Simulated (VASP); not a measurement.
# LaTiO3 (Pm-3m) in VASP: further runs, part 2 of 2

VASP 6.6.1. The steps go on from the part before.

**3. Single point, PBEsol**

This run uses another cell than the first one, of 11.40 Å³/atom, 1.029 times its volume.

File INCAR:

```
SYSTEM = LaTiO3
PREC     = Accurate       ! precision mode
ENCUT    = 520            ! plane-wave cutoff, eV
EDIFF    = 1E-7           ! SCF threshold, eV
ISMEAR   = -1             ! smearing method
SIGMA    = 0.1            ! smearing width, eV
LREAL    = .FALSE.        ! projectors in reciprocal space
LASPH    = .TRUE.         ! aspherical terms in the spheres
NELM     = 60             ! most SCF steps
ALGO     = Normal         ! electronic algorithm
ISIF     = 2              ! what is computed and relaxed
LWAVE    = .FALSE.        ! write WAVECAR
LCHARG   = .TRUE.         ! write CHGCAR
GGA      = PS             ! functional
LELF     = .TRUE.         ! ELF
LVHAR    = .TRUE.       
NBANDS   = 28             ! bands
```

File KPOINTS:

```
regular mesh
0
G
  6 6 6
  0 0 0
```

File POSCAR:

```
LaTiO3
1.0
    3.8490341305      0.0000000000      0.0000000000
    0.0000000000      3.8490341305      0.0000000000
    0.0000000000      0.0000000000      3.8490341305
La Ti O
1 1 3
Direct
    0.0000000000      0.0000000000      0.0000000000
    0.5000000000      0.5000000000      0.5000000000
    0.5000000000      0.5000000000      0.0000000000
    0.0000000000      0.5000000000      0.5000000000
    0.5000000000      0.0000000000      0.5000000000
```

Potentials or basis: VASP PAW PBE potentials, release 64 (La, Ti_sv, O).

The run is started by

```
$ cat potpaw_PBE.64/La/POTCAR potpaw_PBE.64/Ti_sv/POTCAR potpaw_PBE.64/O/POTCAR > POTCAR
$ mpirun -np 1 vasp_std > vasp.out
```

OUTCAR:

```text
SYSTEM = LaTiO3
   PREC = Accurate
   ENCUT = 520
   EDIFF = 1E-7
   ISMEAR = -1
   LREAL = .FALSE.
   LASPH = .TRUE.
   NELM = 60
   ISIF = 2
   GGA = PS

 ion  position               nearest neighbor table
   1  0.000  0.000  0.000-   3 2.72   4 2.72   5 2.72   4 2.72   5 2.72   3 2.72   4 2.72   4 2.72
                             3 2.72   5 2.72   5 2.72   3 2.72
   2  0.500  0.500  0.500-   3 1.92   4 1.92   5 1.92   3 1.92   5 1.92   4 1.92
   3  0.500  0.500  0.000-   2 1.92   2 1.92   1 2.72   1 2.72   1 2.72   1 2.72
   4  0.000  0.500  0.500-   2 1.92   2 1.92   1 2.72   1 2.72   1 2.72   1 2.72
   5  0.500  0.000  0.500-   2 1.92   2 1.92   1 2.72   1 2.72   1 2.72   1 2.72

  LATTYP: Found a simple cubic cell.
 ALAT       =     3.8490341305

  Lattice vectors:

 A1 = (   3.8490341305,   0.0000000000,   0.0000000000)
 A2 = (   0.0000000000,   3.8490341305,   0.0000000000)
 A3 = (   0.0000000000,   0.0000000000,   3.8490341305)

Analysis of symmetry for initial positions (statically):
=====================================================================
 Subroutine PRICEL returns:
 Original cell was already a primitive cell.

 Routine SETGRP: Setting up the symmetry group for a
 simple cubic supercell.

 Subroutine GETGRP returns: Found 48 space group operations
 (whereof 48 operations were pure point group operations)
 out of a pool of 48 trial point group operations.

The static configuration has the point symmetry O_h .

Analysis of symmetry for dynamics (positions and initial velocities):
=====================================================================
 Subroutine PRICEL returns:
 Original cell was already a primitive cell.

 Routine SETGRP: Setting up the symmetry group for a
[... 122 lines left out ...]
   ISMEAR =    -1;   SIGMA  =   0.10  broadening in eV -4-tet -1-fermi 0-gaus
   EFERMI_NEDOS =   21; number of points for ismear=-14 and -15
   IALGO  =     38    algorithm
   IMIX   =      4    mixing-type and parameters
     AMIX     =   0.40;   BMIX     =  1.00
     AMIX_MAG =   1.60;   BMIX_MAG =  1.00
  volume/ion in A,a.u.               =      11.40        76.96
  Fermi-wavevector in a.u.,A,eV,Ry     =   1.466620  2.771510 29.265792  2.150975
  Thomas-Fermi vector in A             =   2.582336
   LORBIT       =      0    0 simple, 1 ext, 2 COOP (PROOUT), +10 PAW based schemes
   GGA     = PS    functional components
   LHFCALC =     F    Hartree Fock is set to
   AEXX    =    0.0000 exact exchange contribution
   IVDW    =     0    specifies the selected vdW correction
   LEPSILON=     F    determine dielectric tensor
   LRPA    =     F    only Hartree local field effects (RPA)
 non-spin polarized calculation
  energy-cutoff  :      520.00
  volume of cell :       57.02
 maximum number of plane-waves:      1568
 NGX is ok and might be reduce to    30
   NGX = 15   NGY = 15   NGZ = 15

 number of electron      41.0000029 magnetization

 Free energy of the ion-electron system (eV)
  ---------------------------------------------------
  ext. energy  EPLUGINS =         0.00000000
  ---------------------------------------------------
  free energy    TOTEN  =       -45.70444836 eV

  energy without entropy =      -45.63907869  energy(sigma->0) =      -45.67176352

 E-fermi :  11.3852     XC(G=0): -12.2609

 val. band max:       11.3078295661   @ k =   0.1667   0.1667   0.1667
 cond. band min:      11.4649068578   @ k =   0.1667   0.1667   0.1667
 fundamental gap:      0.1570772916
 Fermi energy:        11.3851591829

 k-point     1 :       0.0000    0.0000    0.0000
  band No.  band energies     occupation
      1     -46.3694      2.00000
      2     -22.8730      2.00000
      3     -22.8730      2.00000
      4     -22.8730      2.00000
      5     -22.4145      2.00000
      6      -9.5560      2.00000
[... 609 lines left out ...]
     27      13.1270      0.00000
     28      13.2888      0.00000

------------------------ aborting loop because EDIFF is reached ----------------------------------------

  FORCE on cell =-STRESS in cart. coord.  units (eV):
  Direction    XX          YY          ZZ          XY          YZ          ZX
  --------------------------------------------------------------------------------------
  -------------------------------------------------------------------------------------
  Total        3.5723174      3.5723174      3.5723174      0.0000000      0.0000000     -0.0000000
  in kB      100.3703254    100.3703254    100.3703254      0.0000000      0.0000000     -0.0000000
  external PRESSURE =     100.3703254 kB  Pullay stress =       0.0000000 kB

 VOLUME and BASIS-vectors are now :
 -----------------------------------------------------------------------------
  energy-cutoff  :      520.00
  volume of cell :       57.02
      direct lattice vectors                 reciprocal lattice vectors
     3.849034131  0.000000000  0.000000000     0.259805438  0.000000000  0.000000000
     0.000000000  3.849034131  0.000000000     0.000000000  0.259805438  0.000000000
     0.000000000  0.000000000  3.849034131     0.000000000  0.000000000  0.259805438

 POSITION                                       TOTAL-FORCE (eV/Angst)
 -----------------------------------------------------------------------------------
      0.00000      0.00000      0.00000         0.000000      0.000000      0.000000
      1.92452      1.92452      1.92452         0.000000      0.000000      0.000000
      1.92452      1.92452      0.00000         0.000000      0.000000      0.000000
      0.00000      1.92452      1.92452         0.000000      0.000000      0.000000
      1.92452      0.00000      1.92452         0.000000      0.000000      0.000000
 -----------------------------------------------------------------------------------
    total drift:                                0.000000      0.000000     -0.000000

  FREE ENERGIE OF THE ION-ELECTRON SYSTEM (eV)
  ---------------------------------------------------
  free  energy   TOTEN  =       -45.7044483596 eV

  energy  without entropy=      -45.6390786882  energy(sigma->0) =      -45.67176352
```

OSZICAR:

```text
N       E                     dE             d eps       ncg     rms          rms(c)
DAV:   1     0.452608608679E+03    0.45261E+03   -0.18414E+04  1304   0.225E+03
DAV:   2     0.551423236142E+02   -0.39747E+03   -0.36931E+03  1176   0.448E+02
DAV:   3    -0.460467708477E+02   -0.10119E+03   -0.95515E+02  1856   0.192E+02
DAV:   4    -0.526670941735E+02   -0.66203E+01   -0.65571E+01  1768   0.566E+01
DAV:   5    -0.530597838686E+02   -0.39269E+00   -0.38377E+00  1980   0.104E+01    0.244E+01
DAV:   6    -0.461577022993E+02    0.69021E+01   -0.69681E+01  1800   0.646E+01    0.101E+01
DAV:   7    -0.456863331778E+02    0.47137E+00   -0.10228E+01  1960   0.266E+01    0.756E+00
DAV:   8    -0.457082102713E+02   -0.21877E-01   -0.99488E-01  1880   0.815E+00    0.305E+00
DAV:   9    -0.457034683320E+02    0.47419E-02   -0.18965E-01  2036   0.339E+00    0.666E-01
DAV:  10    -0.457033345138E+02    0.13382E-03   -0.25642E-02  1788   0.146E+00    0.282E-01
DAV:  11    -0.457044072354E+02   -0.10727E-02   -0.42747E-03  1896   0.510E-01    0.629E-02
DAV:  12    -0.457043881851E+02    0.19050E-04   -0.43249E-04  1920   0.165E-01    0.402E-02
DAV:  13    -0.457044444601E+02   -0.56275E-04   -0.35129E-04  1672   0.150E-01    0.199E-02
DAV:  14    -0.457044447636E+02   -0.30345E-06   -0.74767E-05  2048   0.753E-02    0.107E-02
DAV:  15    -0.457044483300E+02   -0.35664E-05   -0.28047E-05  1708   0.320E-02    0.474E-03
DAV:  16    -0.457044483020E+02    0.28027E-07   -0.53695E-06  2128   0.159E-02    0.232E-03
DAV:  17    -0.457044483596E+02   -0.57677E-07   -0.79220E-07  1572   0.669E-03
   1 F= -.45704448E+02 E0= -.45671764E+02  d E =-.653697E-01
```

Wall time 24 s (1 thread of Intel Xeon 6975P-C (Granite Rapids), shared host); peak memory 0.2 GiB.

What came out:

```yaml
Free_energy: -45.7044 eV
Pressure: 10.0 GPa
```

Caveat: the PAW data sets were made with another functional, which shifts forces and pressure a little; spin-orbit coupling is left out, which moves the levels of the heavy elements; an odd number of electrons without spin polarisation forces a metal; a magnetic or distorted state may lie lower; semilocal functionals often make such compounds metallic where correlation or magnetic order opens a gap, which also shifts bond lengths.
